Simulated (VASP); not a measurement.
# V3Re (Fm-3m) in VASP: further runs

The runs below take V3Re through single point, with r2SCAN.

All numbers are computed with VASP 6.6.1; they aren't measurements. Logs are shortened: lines on timing, memory, paths and dates and some standing lists are left out, and cuts for length are marked.

## 1. The cell of the first run

Symmetry: Fm-3m, No. 225, cubic system. Conventional cell: a = 6.003 Å, b = 6.003 Å, c = 6.003 Å, α = 90.00°, β = 90.00°, γ = 90.00°. Within 3.4 Å of V (site symmetry -43m) lie 4 Re at 2.60 Å and 10 V at 2.60 to 3.00 Å. Within 3.4 Å of V (site symmetry m-3m) lie 8 V at 2.60 Å and 6 Re at 3.00 Å. Re (site symmetry m-3m) has 14 V at 2.60 to 3.00 Å within 3.4 Å.

## 2. Single point, r2SCAN, collinear spin

The input, POSCAR:

```
V3Re
1.0
    0.0000000000      3.0014490000      3.0014490000
    3.0014490000      0.0000000000      3.0014490000
    3.0014490000      3.0014490000      0.0000000000
V Re
3 1
Direct
    0.7500000000      0.7500000000      0.7500000000
    0.2500000000      0.2500000000      0.2500000000
    0.0000000000      0.0000000000      0.0000000000
    0.5000000000      0.5000000000      0.5000000000
```

The input, INCAR.step1:

```
SYSTEM = V3Re
PREC = Accurate ; ENCUT = 520
ISMEAR = -1 ; SIGMA = 0.1
LREAL = .FALSE. ; LASPH = .TRUE.
NELM = 150 ; ISPIN = 2
MAGMOM = 0.1 0.1 0.91 0.02 ; NUPDOWN = 1.3
LMAXMIX = 4 ; NBANDS = 35
GGA = PE ; ALGO = Normal
EDIFF = 1E-4 ; LWAVE = .TRUE.
LCHARG = .FALSE.
```

The input, INCAR.step2:

```
SYSTEM = V3Re
PREC = Accurate ; ENCUT = 520
EDIFF = 1E-6 ; ISMEAR = -1
SIGMA = 0.1 ; LREAL = .FALSE.
LASPH = .TRUE. ; NELM = 150
ALGO = Normal ; ISIF = 2
LWAVE = .FALSE. ; LCHARG = .TRUE.
ISPIN = 2 ; MAGMOM = 0.1 0.1 0.91 0.02
LORBIT = 11 ; NUPDOWN = 1.3
LMAXMIX = 4 ; METAGGA = R2SCAN
LMIXTAU = .TRUE. ; LELF = .TRUE.
LVHAR = .TRUE. ; NBANDS = 35
ISTART = 1
```

The input, KPOINTS:

```
regular mesh
0
G
  7 7 7
  0 0 0
```

Potentials or basis: VASP PAW PBE potentials, release 64 (V_sv, Re).

On the command line:

```console
$ cat potpaw_PBE.64/V_sv/POTCAR potpaw_PBE.64/Re/POTCAR > POTCAR
$ cp INCAR.step1 INCAR
$ mpirun -np 1 vasp_std > vasp.out
$ cp INCAR.step2 INCAR
$ mpirun -np 1 vasp_std > vasp.out
```

OUTCAR:

```text
SYSTEM = V3Re
   PREC = Accurate
   ENCUT = 520
   EDIFF = 1E-6
   ISMEAR = -1
   LREAL = .FALSE.
   LASPH = .TRUE.
   NELM = 150
   ISIF = 2
   ISPIN = 2
   LORBIT = 11
   NUPDOWN = 1.3
   METAGGA = R2SCAN
   ISTART = 1

 ion  position               nearest neighbor table
   1  0.750  0.750  0.750-   4 2.60   4 2.60   4 2.60   3 2.60   4 2.60   3 2.60   3 2.60   3 2.60

   2  0.250  0.250  0.250-   3 2.60   3 2.60   3 2.60   3 2.60   4 2.60   4 2.60   4 2.60   4 2.60

   3  0.000  0.000  0.000-   1 2.60   1 2.60   1 2.60   1 2.60   2 2.60   2 2.60   2 2.60   2 2.60
                             4 3.00   4 3.00   4 3.00   4 3.00   4 3.00   4 3.00
   4  0.500  0.500  0.500-   2 2.60   2 2.60   2 2.60   1 2.60   2 2.60   1 2.60   1 2.60   1 2.60
                             3 3.00   3 3.00   3 3.00   3 3.00   3 3.00   3 3.00

  LATTYP: Found a face centered cubic cell.
 ALAT       =     6.0028980000

  Lattice vectors:

 A1 = (   0.0000000000,   3.0014490000,   3.0014490000)
 A2 = (   3.0014490000,   0.0000000000,   3.0014490000)
 A3 = (   3.0014490000,   3.0014490000,   0.0000000000)

Analysis of symmetry for initial positions (statically):
=====================================================================
 Subroutine PRICEL returns:
 Original cell was already a primitive cell.

 Routine SETGRP: Setting up the symmetry group for a
 face centered cubic supercell.

 Subroutine GETGRP returns: Found 48 space group operations
 (whereof 48 operations were pure point group operations)
 out of a pool of 48 trial point group operations.

The static configuration has the point symmetry O_h .

Analysis of symmetry for dynamics (positions and initial velocities):
=====================================================================
 Subroutine PRICEL returns:
 Original cell was already a primitive cell.

 Routine SETGRP: Setting up the symmetry group for a
 face centered cubic supercell.

 Subroutine GETGRP returns: Found 48 space group operations
 (whereof 48 operations were pure point group operations)
 out of a pool of 48 trial point group operations.

The dynamic configuration has the point symmetry O_h .

Analysis of structural, dynamic, and magnetic symmetry:
=====================================================================
 Subroutine PRICEL returns:
 Original cell was already a primitive cell.

 Routine SETGRP: Setting up the symmetry group for a
 face centered cubic supercell.

 Subroutine GETGRP returns: Found 48 space group operations
 (whereof 48 operations were pure point group operations)
 out of a pool of 48 trial point group operations.

The overall configuration has the point symmetry O_h .

 Subroutine INISYM returns: Found 48 space group operations
 (whereof 48 operations are pure point group operations),
 and found     1 'primitive' translations

----------------------------------------------------------------------------------------

                                     Primitive cell

  volume of cell :      54.0783

  direct lattice vectors                    reciprocal lattice vectors
     0.000000000  3.001449000  3.001449000    -0.166586206  0.166586206  0.166586206
     3.001449000  0.000000000  3.001449000     0.166586206 -0.166586206  0.166586206
     3.001449000  3.001449000  0.000000000     0.166586206  0.166586206 -0.166586206

  length of vectors
     4.244689883  4.244689883  4.244689883     0.288535772  0.288535772  0.288535772

  position of ions in fractional coordinates (direct lattice)
     0.750000000  0.750000000  0.750000000
     0.250000000  0.250000000  0.250000000
     0.000000000  0.000000000  0.000000000
     0.500000000  0.500000000  0.500000000

  ion indices of the primitive-cell ions
   primitive index   ion index
                 1           1
                 2           2
                 3           3
                 4           4

----------------------------------------------------------------------------------------

 KPOINTS: regular mesh

Automatic generation of k-mesh.
 Grid dimensions read from file:
 generate k-points for:    7    7    7

 Generating k-lattice:

  Cartesian coordinates                     Fractional coordinates (reciprocal lattice)
    -0.023798029  0.023798029  0.023798029     0.142857143  0.000000000  0.000000000
     0.023798029 -0.023798029  0.023798029     0.000000000  0.142857143  0.000000000
     0.023798029  0.023798029 -0.023798029     0.000000000  0.000000000  0.142857143

  Length of vectors
     0.041219396  0.041219396  0.041219396

  Shift w.r.t. Gamma in fractional coordinates (k-lattice)
     0.000000000  0.000000000  0.000000000

 Subroutine IBZKPT returns following result:
 ===========================================

 Found     20 irreducible k-points:

 Following reciprocal coordinates:
            Coordinates               Weight
  0.000000  0.000000  0.000000      1.000000
  0.142857  0.000000  0.000000      8.000000
  0.285714  0.000000  0.000000      8.000000
  0.428571  0.000000  0.000000      8.000000
  0.142857  0.142857  0.000000      6.000000
  0.285714  0.142857  0.000000     24.000000
[... 12 lines left out ...]
 -0.428571  0.428571  0.142857     24.000000
 -0.285714  0.428571  0.142857     24.000000
   k-points           NKPTS =     20   k-points in BZ     NKDIM =     20   number of bands    NBANDS=     35
   number of dos      NEDOS =    301   number of ions     NIONS =      4
   total plane-waves  NPLWV =  32768
   dimension x,y,z NGX =    32 NGY =   32 NGZ =   32
   dimension x,y,z NGXF=    64 NGYF=   64 NGZF=   64
   ions per type =               3   1
   NGX,Y,Z   is equivalent  to a cutoff of  12.53, 12.53, 12.53 a.u.
   NGXF,Y,Z  is equivalent  to a cutoff of  25.07, 25.07, 25.07 a.u.
 SYSTEM =  V3Re
   PREC   = accura    normal or accurate (medium, high low for compatibility)
   ISTART =      1    job   : 0-new  1-cont  2-samecut
   ICHARG =      0    charge: 1-file 2-atom 10-const
   ISPIN  =      2    spin polarized calculation?
   LNONCOLLINEAR =      F non collinear calculations
   LSORBIT =      F    spin-orbit coupling
   LASPH  =      T    aspherical Exc in radial PAW
   ENCUT  =  520.0 eV  38.22 Ry    6.18 a.u.   7.89  7.89  7.89*2*pi/ulx,y,z
   NELM   =    150;   NELMIN=  2; NELMDL=  0     # of ELM steps
   EDIFF  = 0.1E-05   stopping-criterion for ELM
   LREAL  =      F    real-space projection
   EDIFFG = 0.1E-04   stopping-criterion for IOM
   NSW    =      0    number of steps for IOM
   IBRION =     -1    ionic relax: 0-MD 1-quasi-New 2-CG
   NFREE  =      0    steps in history (QN), initial steepest desc. (CG)
   ISIF   =      2    stress and relaxation
   ISYM   =      2    0-nonsym 1-usesym 2-fastsym
   POTIM  = 0.5000    time-step for ionic-motion
   TEBEG  =    0.0;   TEEND  =   0.0 temperature during run
   PSTRESS=    0.0 pullay stress
   NELECT =      46.0000    total number of electrons
   NUPDOWN=       1.3000    fix difference up-down
   EMIN   =  10.00;   EMAX   =-10.00  energy-range for DOS
   EFERMI =   0.00;   METHOD = LEGACY
   ISMEAR =    -1;   SIGMA  =   0.10  broadening in eV -4-tet -1-fermi 0-gaus
   EFERMI_NEDOS =   21; number of points for ismear=-14 and -15
   IALGO  =     38    algorithm
   IMIX   =      4    mixing-type and parameters
     AMIX     =   0.40;   BMIX     =  1.00
     AMIX_MAG =   1.60;   BMIX_MAG =  1.00
  volume/ion in A,a.u.               =      13.52        91.23
  Fermi-wavevector in a.u.,A,eV,Ry     =   1.551148  2.931244 32.736421  2.406059
  Thomas-Fermi vector in A             =   2.655709
   LORBIT       =     11    0 simple, 1 ext, 2 COOP (PROOUT), +10 PAW based schemes
   METAGGA = R2SCAN    functional components
   LHFCALC =     F    Hartree Fock is set to
   AEXX    =    0.0000 exact exchange contribution
   IVDW    =     0    specifies the selected vdW correction
   LEPSILON=     F    determine dielectric tensor
   LRPA    =     F    only Hartree local field effects (RPA)
 spin polarized calculation
  energy-cutoff  :      520.00
  volume of cell :       54.08
 maximum number of plane-waves:      1468
   NGX = 15   NGY = 15   NGZ = 15

 number of electron      46.0000025 magnetization       1.3000001

 Free energy of the ion-electron system (eV)
  ---------------------------------------------------
  ext. energy  EPLUGINS =         0.00000000
  ---------------------------------------------------
  free energy    TOTEN  =       -96.08193000 eV

  energy without entropy =      -95.96564808  energy(sigma->0) =      -96.02378904

 E-fermi :   9.3614     XC(G=0): -14.4331

 val. band max:        9.5655662793   @ k =  -0.2857   0.1429   0.0000
 cond. band min:       9.3993109021   @ k =  -0.4286   0.2857   0.0000
 fundamental gap:     -0.1662553772
 Fermi energy:         9.6891061937

 spin component 1

 k-point     1 :       0.0000    0.0000    0.0000
  band No.  band energies     occupation
      1     -57.3679      1.00000
      2     -56.9797      1.00000
      3     -56.9747      1.00000
      4     -30.1764      1.00000
      5     -30.1764      1.00000
      6     -30.1764      1.00000
[... 749 lines left out ...]
     34      13.3684      0.00000
     35      13.4576      0.00000
 Fermi energy:         9.3614234090

 spin component 2

 k-point     1 :       0.0000    0.0000    0.0000
  band No.  band energies     occupation
      1     -56.9714      1.00000
      2     -56.9012      1.00000
      3     -56.2680      1.00000
      4     -29.7422      1.00000
      5     -29.7422      1.00000
      6     -29.7421      1.00000
[... 749 lines left out ...]
     34      13.7107      0.00000
     35      13.8209      0.00000

------------------------ aborting loop because EDIFF is reached ----------------------------------------

  FORCE on cell =-STRESS in cart. coord.  units (eV):
  Direction    XX          YY          ZZ          XY          YZ          ZX
  --------------------------------------------------------------------------------------
  -------------------------------------------------------------------------------------
  Total        0.5899042      0.5899042      0.5899042      0.0000000     -0.0000000      0.0000000
  in kB       17.4770919     17.4770919     17.4770919      0.0000000     -0.0000000      0.0000000
  external PRESSURE =      17.4770919 kB  Pullay stress =       0.0000000 kB

 VOLUME and BASIS-vectors are now :
 -----------------------------------------------------------------------------
  energy-cutoff  :      520.00
  volume of cell :       54.08
      direct lattice vectors                 reciprocal lattice vectors
     0.000000000  3.001449000  3.001449000    -0.166586206  0.166586206  0.166586206
     3.001449000  0.000000000  3.001449000     0.166586206 -0.166586206  0.166586206
     3.001449000  3.001449000  0.000000000     0.166586206  0.166586206 -0.166586206

 POSITION                                       TOTAL-FORCE (eV/Angst)
 -----------------------------------------------------------------------------------
      4.50217      4.50217      4.50217         0.000000      0.000000      0.000000
      1.50072      1.50072      1.50072        -0.000000     -0.000000     -0.000000
      0.00000      0.00000      0.00000        -0.000000     -0.000000      0.000000
      3.00145      3.00145      3.00145        -0.000000     -0.000000      0.000000
 -----------------------------------------------------------------------------------
    total drift:                                0.000000     -0.000000      0.000000

  FREE ENERGIE OF THE ION-ELECTRON SYSTEM (eV)
  ---------------------------------------------------
  free  energy   TOTEN  =       -96.0819300027 eV

  energy  without entropy=      -95.9656480816  energy(sigma->0) =      -96.02378904

 total charge

# of ion       s       p       d       tot
------------------------------------------
    1        2.335   6.274   3.051  11.660
    2        2.335   6.274   3.051  11.660
    3        2.318   6.247   3.046  11.612
    4        0.665   0.645   4.863   6.174
--------------------------------------------------
tot          7.652  19.440  14.012  41.104

 magnetization (x)

# of ion       s       p       d       tot
------------------------------------------
    1        0.001   0.024   0.064   0.090
    2        0.001   0.024   0.064   0.090
    3        0.019   0.040   0.825   0.884
    4       -0.004   0.018   0.014   0.028
--------------------------------------------------
tot          0.018   0.107   0.968   1.092
```

Run time: 4.5 min. Hardware: 1 thread of Intel Xeon Platinum 8259CL at 2.50GHz (Skylake/Cascade Lake), shared host; peak memory 0.25 GiB.

What came out:

```yaml
Free_energy: -96.0819 eV
Pressure: 1.7 GPa
Net_moment: 1.30 μB per cell
Site_moments: V +0.09, +0.88 (each value once); Re +0.03 μB
Valence_electrons_inside_the_program's_atomic_spheres: V 11.66, 11.61 (each value once); Re 6.17
```

Caveat: the PAW data sets were made with another functional, which shifts forces and pressure a little; spin-orbit coupling is left out, which moves the levels of the heavy elements; the total moment is fixed, so each spin has its own Fermi level and the state may be an excited one.

[end of part 1 of 2]
